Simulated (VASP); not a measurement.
# Nb2CS2 in VASP: settings compared

Aim: see how the results for Nb2CS2 move with the level of theory and the settings. Levels: revPBE, BLYP, PW91. Tasks: work function.

Program: VASP 6.6.1. These are calculated values, not measurements. Logs are shortened: lines on timing, memory, paths and dates and some standing lists are left out, and cuts for length are marked.

## 1. Starting point

The cell holds a slab with vacuum, 10 atoms: a = 3.274 Å, b = 3.274 Å, c = 28.751 Å, α = 90.00°, β = 90.00°, γ = 120.00°.

## 2. Work function, revPBE

INCAR

```
SYSTEM = Nb2CS2
PREC = Accurate ; ENCUT = 520
EDIFF = 1E-6 ; ISMEAR = -1
SIGMA = 0.05 ; LREAL = .FALSE.
LASPH = .TRUE. ; NELM = 80
ALGO = Normal ; ISIF = 2
LWAVE = .FALSE. ; LCHARG = .TRUE.
LDIPOL = .TRUE. ; IDIPOL = 3
DIPOL = 0.5 0.5 0.500 ; GGA = RE
LELF = .TRUE. ; LVHAR = .TRUE.
LVACPOTAV = .TRUE.
```

KPOINTS

```
regular mesh
0
G
  7 7 1
  0 0 0
```

POSCAR

```
Nb2CS2
1.0
    3.2739968944      0.0000000000      0.0000000000
   -1.6369984472      2.8353644825      0.0000000000
    0.0000000000      0.0000000000     28.7510946000
S Nb C
4 4 2
Direct
    0.0000000000      0.0000000000      0.2608596335
    0.3333333333      0.6666666667      0.4439053461
    0.6666666666      0.3333333333      0.5560946539
    0.0000000000      0.0000000000      0.7391403665
    0.3333333333      0.6666666667      0.3163638173
    0.0000000000      0.0000000000      0.3884011623
    0.0000000000      0.0000000000      0.6115988377
    0.6666666666      0.3333333333      0.6836361827
    0.6666666667      0.3333333333      0.3523824898
    0.3333333333      0.6666666667      0.6476175102
```

Potentials or basis: VASP PAW PBE potentials, release 64 (S, Nb_sv, C).

Run with:

```
> cat potpaw_PBE.64/S/POTCAR potpaw_PBE.64/Nb_sv/POTCAR potpaw_PBE.64/C/POTCAR > POTCAR
> mpirun -np 1 vasp_std > vasp.out
```

OUTCAR:

```text
SYSTEM = Nb2CS2
   PREC = Accurate
   ENCUT = 520
   EDIFF = 1E-6
   ISMEAR = -1
   LREAL = .FALSE.
   LASPH = .TRUE.
   NELM = 80
   ISIF = 2
   GGA = RE

 ion  position               nearest neighbor table
   1  0.000  0.000  0.261-   5 2.47   5 2.47   5 2.47
   2  0.333  0.667  0.444-   6 2.47   6 2.47   6 2.47
   3  0.667  0.333  0.556-   7 2.47   7 2.47   7 2.47
   4  0.000  0.000  0.739-   8 2.47   8 2.47   8 2.47
   5  0.333  0.667  0.316-   9 2.16   9 2.16   9 2.16   1 2.47   1 2.47   1 2.47   6 2.80   6 2.80
                             6 2.80
   6  0.000  0.000  0.388-   9 2.16   9 2.16   9 2.16   2 2.47   2 2.47   2 2.47   5 2.80   5 2.80
                             5 2.80
   7  0.000  0.000  0.612-  10 2.16  10 2.16  10 2.16   3 2.47   3 2.47   3 2.47   8 2.80   8 2.80
                             8 2.80
   8  0.667  0.333  0.684-  10 2.16  10 2.16  10 2.16   4 2.47   4 2.47   4 2.47   7 2.80   7 2.80
                             7 2.80
   9  0.667  0.333  0.352-   5 2.16   6 2.16   5 2.16   6 2.16   6 2.16   5 2.16
  10  0.333  0.667  0.648-   7 2.16   8 2.16   8 2.16   7 2.16   8 2.16   7 2.16

  LATTYP: Found a hexagonal cell.
 ALAT       =     3.2739968944
 C/A-ratio  =     8.7816499304

  Lattice vectors:

 A1 = (   3.2739968944,   0.0000000000,   0.0000000000)
 A2 = (  -1.6369984472,   2.8353644825,   0.0000000000)
 A3 = (   0.0000000000,   0.0000000000,  28.7510946000)

Analysis of symmetry for initial positions (statically):
=====================================================================
 Subroutine PRICEL returns:
 Original cell was already a primitive cell.

 Routine SETGRP: Setting up the symmetry group for a
 hexagonal supercell.

 Subroutine GETGRP returns: Found 12 space group operations
 (whereof 12 operations were pure point group operations)
 out of a pool of 24 trial point group operations.

The static configuration has the point symmetry D_3d.

Analysis of symmetry for dynamics (positions and initial velocities):
=====================================================================
 Subroutine PRICEL returns:
 Original cell was already a primitive cell.

 Routine SETGRP: Setting up the symmetry group for a
 hexagonal supercell.

 Subroutine GETGRP returns: Found 12 space group operations
 (whereof 12 operations were pure point group operations)
 out of a pool of 24 trial point group operations.

The dynamic configuration has the point symmetry D_3d.

 Subroutine INISYM returns: Found 12 space group operations
 (whereof 12 operations are pure point group operations),
 and found     1 'primitive' translations

----------------------------------------------------------------------------------------

                                     Primitive cell

  volume of cell :     266.8957

  direct lattice vectors                    reciprocal lattice vectors
     3.273996894  0.000000000  0.000000000     0.305437064  0.176344171  0.000000000
    -1.636998447  2.835364483  0.000000000     0.000000000  0.352688343  0.000000000
     0.000000000  0.000000000 28.751094600     0.000000000  0.000000000  0.034781284

  length of vectors
     3.273996894  3.273996894 28.751094600     0.352688343  0.352688343  0.034781284

  position of ions in fractional coordinates (direct lattice)
     0.000000000  0.000000000  0.260859633
     0.333333333  0.666666667  0.443905346
     0.666666667  0.333333333  0.556094654
     0.000000000  0.000000000  0.739140367
     0.333333333  0.666666667  0.316363817
     0.000000000  0.000000000  0.388401162
     0.000000000  0.000000000  0.611598838
     0.666666667  0.333333333  0.683636183
     0.666666667  0.333333333  0.352382490
     0.333333333  0.666666667  0.647617510

  ion indices of the primitive-cell ions
   primitive index   ion index
                 1           1
                 2           2
                 3           3
                 4           4
                 5           5
                 6           6
                 7           7
                 8           8
                 9           9
                10          10

----------------------------------------------------------------------------------------

 KPOINTS: regular mesh

Automatic generation of k-mesh.
 Grid dimensions read from file:
 generate k-points for:    7    7    1

 Generating k-lattice:

  Cartesian coordinates                     Fractional coordinates (reciprocal lattice)
     0.043633866  0.025192024  0.000000000     0.142857143  0.000000000  0.000000000
     0.000000000  0.050384049  0.000000000     0.000000000  0.142857143  0.000000000
     0.000000000  0.000000000  0.034781284     0.000000000  0.000000000  1.000000000

  Length of vectors
     0.050384049  0.050384049  0.034781284

  Shift w.r.t. Gamma in fractional coordinates (k-lattice)
     0.000000000  0.000000000  0.000000000

 Subroutine IBZKPT returns following result:
 ===========================================

 Found      8 irreducible k-points:

 Following reciprocal coordinates:
            Coordinates               Weight
  0.000000  0.000000  0.000000      1.000000
  0.142857  0.000000  0.000000      6.000000
  0.285714  0.000000  0.000000      6.000000
  0.428571  0.000000  0.000000      6.000000
  0.142857  0.142857  0.000000      6.000000
  0.285714  0.142857  0.000000     12.000000
  0.428571  0.142857  0.000000      6.000000
  0.285714  0.285714  0.000000      6.000000
   k-points           NKPTS =      8   k-points in BZ     NKDIM =      8   number of bands    NBANDS=     50
   number of dos      NEDOS =    301   number of ions     NIONS =     10
   total plane-waves  NPLWV = 124416
   dimension x,y,z NGX =    24 NGY =   24 NGZ =  216
   dimension x,y,z NGXF=    48 NGYF=   48 NGZF=  432
   ions per type =               4   4   2
   NGX,Y,Z   is equivalent  to a cutoff of  12.19, 12.19, 12.49 a.u.
   NGXF,Y,Z  is equivalent  to a cutoff of  24.37, 24.37, 24.98 a.u.
 SYSTEM =  Nb2CS2
   PREC   = accura    normal or accurate (medium, high low for compatibility)
   ISTART =      0    job   : 0-new  1-cont  2-samecut
   ICHARG =      2    charge: 1-file 2-atom 10-const
   ISPIN  =      1    spin polarized calculation?
   LNONCOLLINEAR =      F non collinear calculations
   LSORBIT =      F    spin-orbit coupling
   LASPH  =      T    aspherical Exc in radial PAW
   ENCUT  =  520.0 eV  38.22 Ry    6.18 a.u.   6.09  6.09 53.46*2*pi/ulx,y,z
   NELM   =     80;   NELMIN=  2; NELMDL= -5     # of ELM steps
   EDIFF  = 0.1E-05   stopping-criterion for ELM
   LREAL  =      F    real-space projection
   EDIFFG = 0.1E-04   stopping-criterion for IOM
   NSW    =      0    number of steps for IOM
   IBRION =     -1    ionic relax: 0-MD 1-quasi-New 2-CG
   NFREE  =      0    steps in history (QN), initial steepest desc. (CG)
   ISIF   =      2    stress and relaxation
   ISYM   =      2    0-nonsym 1-usesym 2-fastsym
   POTIM  = 0.5000    time-step for ionic-motion
   TEBEG  =    0.0;   TEEND  =   0.0 temperature during run
   PSTRESS=    0.0 pullay stress
   NELECT =      84.0000    total number of electrons
   NUPDOWN=      -1.0000    fix difference up-down
   EMIN   =  10.00;   EMAX   =-10.00  energy-range for DOS
   EFERMI =   0.00;   METHOD = LEGACY
   ISMEAR =    -1;   SIGMA  =   0.05  broadening in eV -4-tet -1-fermi 0-gaus
   EFERMI_NEDOS =   21; number of points for ismear=-14 and -15
   IALGO  =     38    algorithm
   IMIX   =      4    mixing-type and parameters
     AMIX     =   0.40;   BMIX     =  1.00
     AMIX_MAG =   1.60;   BMIX_MAG =  1.00
  volume/ion in A,a.u.               =      26.69       180.11
  Fermi-wavevector in a.u.,A,eV,Ry     =   1.113578  2.104358 16.871994  1.240057
  Thomas-Fermi vector in A             =   2.250164
   LORBIT       =      0    0 simple, 1 ext, 2 COOP (PROOUT), +10 PAW based schemes
   GGA     = RE    functional components
   LHFCALC =     F    Hartree Fock is set to
   AEXX    =    0.0000 exact exchange contribution
   IVDW    =     0    specifies the selected vdW correction
   LEPSILON=     F    determine dielectric tensor
   LRPA    =     F    only Hartree local field effects (RPA)
 non-spin polarized calculation
  energy-cutoff  :      520.00
  volume of cell :      266.90
 maximum number of plane-waves:      7244
   NGX = 13   NGY = 13   NGZ =107

 dipolmoment           0.000000      0.000000     -0.000000 electrons x Angstroem

 number of electron      83.9999999 magnetization

 dipolmoment           0.000000      0.000000      0.000000 electrons x Angstroem

 Free energy of the ion-electron system (eV)
  ---------------------------------------------------
  ext. energy  EPLUGINS =         0.00000000
  ---------------------------------------------------
  free energy    TOTEN  =       -79.82502555 eV

  energy without entropy =      -79.81251201  energy(sigma->0) =      -79.81876878

 E-fermi :   2.5552     XC(G=0):  -6.8451

 val. band max:        2.3476600499   @ k =   0.1429   0.1429   0.0000
 cond. band min:       2.6097347354   @ k =   0.2857   0.2857   0.0000
 fundamental gap:      0.2620746855
 Fermi energy:         2.5552085188

 k-point     1 :       0.0000    0.0000    0.0000
  band No.  band energies     occupation
      1     -52.7387      2.00000
      2     -52.7387      2.00000
      3     -52.5241      2.00000
      4     -52.5241      2.00000
      5     -29.2909      2.00000
      6     -29.2908      2.00000
[... 42 lines left out ...]
     49       4.9386      0.00000
     50       4.9738      0.00000

 k-point     2 :       0.1429    0.0000    0.0000
  band No.  band energies     occupation
      1     -52.7203      2.00000
      2     -52.7203      2.00000
      3     -52.5242      2.00000
      4     -52.5242      2.00000
      5     -29.2705      2.00000
      6     -29.2705      2.00000
[... 310 lines left out ...]
 k-point     8 :       0.2857    0.2857    0.0000
  band No.  band energies     occupation
      1     -52.5983      2.00000
      2     -52.5983      2.00000
      3     -52.5584      2.00000
      4     -52.5584      2.00000
      5     -29.2588      2.00000
      6     -29.2588      2.00000
[... 42 lines left out ...]
     49       5.6271      0.00000
     50       5.6763      0.00000

------------------------ aborting loop because EDIFF is reached ----------------------------------------

  FORCE on cell =-STRESS in cart. coord.  units (eV):
  Direction    XX          YY          ZZ          XY          YZ          ZX
  --------------------------------------------------------------------------------------
  -------------------------------------------------------------------------------------
  Total       13.6405294     13.6405294     27.6316669      0.0000000      0.0000000      0.0000000
  in kB       81.8842294     81.8842294    165.8731628      0.0000000      0.0000000      0.0000000
  external PRESSURE =     109.8805405 kB  Pullay stress =       0.0000000 kB

 VOLUME and BASIS-vectors are now :
 -----------------------------------------------------------------------------
  energy-cutoff  :      520.00
  volume of cell :      266.90
      direct lattice vectors                 reciprocal lattice vectors
     3.273996894  0.000000000  0.000000000     0.305437064  0.176344171  0.000000000
    -1.636998447  2.835364483  0.000000000     0.000000000  0.352688343  0.000000000
     0.000000000  0.000000000 28.751094600     0.000000000  0.000000000  0.034781284

 POSITION                                       TOTAL-FORCE (eV/Angst)
 -----------------------------------------------------------------------------------
      0.00000      0.00000      7.50000        -0.000000     -0.000000     -1.155227
     -0.00000      1.89024     12.76276         0.000000     -0.000000      0.993214
      1.63700      0.94512     15.98833        -0.000000      0.000000     -0.993214
      0.00000      0.00000     21.25109        -0.000000     -0.000000      1.155227
     -0.00000      1.89024      9.09581        -0.000000     -0.000000     -3.611585
      0.00000      0.00000     11.16696         0.000000     -0.000000      3.624294
      0.00000      0.00000     17.58414         0.000000      0.000000     -3.624294
      1.63700      0.94512     19.65529         0.000000     -0.000000      3.611585
      1.63700      0.94512     10.13138         0.000000     -0.000000     -0.018816
     -0.00000      1.89024     18.61971        -0.000000     -0.000000      0.018816
 -----------------------------------------------------------------------------------
    total drift:                                0.000001      0.000000     -0.000000

  FREE ENERGIE OF THE ION-ELECTRON SYSTEM (eV)
  ---------------------------------------------------
  free  energy   TOTEN  =       -79.8250255537 eV

  energy  without entropy=      -79.8125120107  energy(sigma->0) =      -79.81876878

 vacuum level on the upper side and lower side of the slab         8.308         8.308
```

Run time: 2.5 min. Hardware: 1 thread of AMD EPYC 9R45 (Zen 5), shared host; peak memory 0.35 GiB.

What came out:

```yaml
Free_energy: -79.8250 eV
Largest_force: 3.624 eV/Å
Band_gap_on_the_k_mesh: none (metal or under the smearing width)
Work_function_of_the_upper_face: 5.75 eV
Work_function_of_the_lower_face: 5.75 eV
```

Forces on the atoms (eV/Å):
```
S    0.000  0.000 -1.155
S    0.000  0.000  0.993
S    0.000  0.000 -0.993
S    0.000  0.000  1.155
Nb   0.000  0.000 -3.612
Nb   0.000  0.000  3.624
Nb   0.000  0.000 -3.624
Nb   0.000  0.000  3.612
C    0.000  0.000 -0.019
C    0.000  0.000  0.019
```

Caveat: the PAW data sets were made with another functional, which shifts forces and pressure a little.

(Part 1 of 2 ends here.)
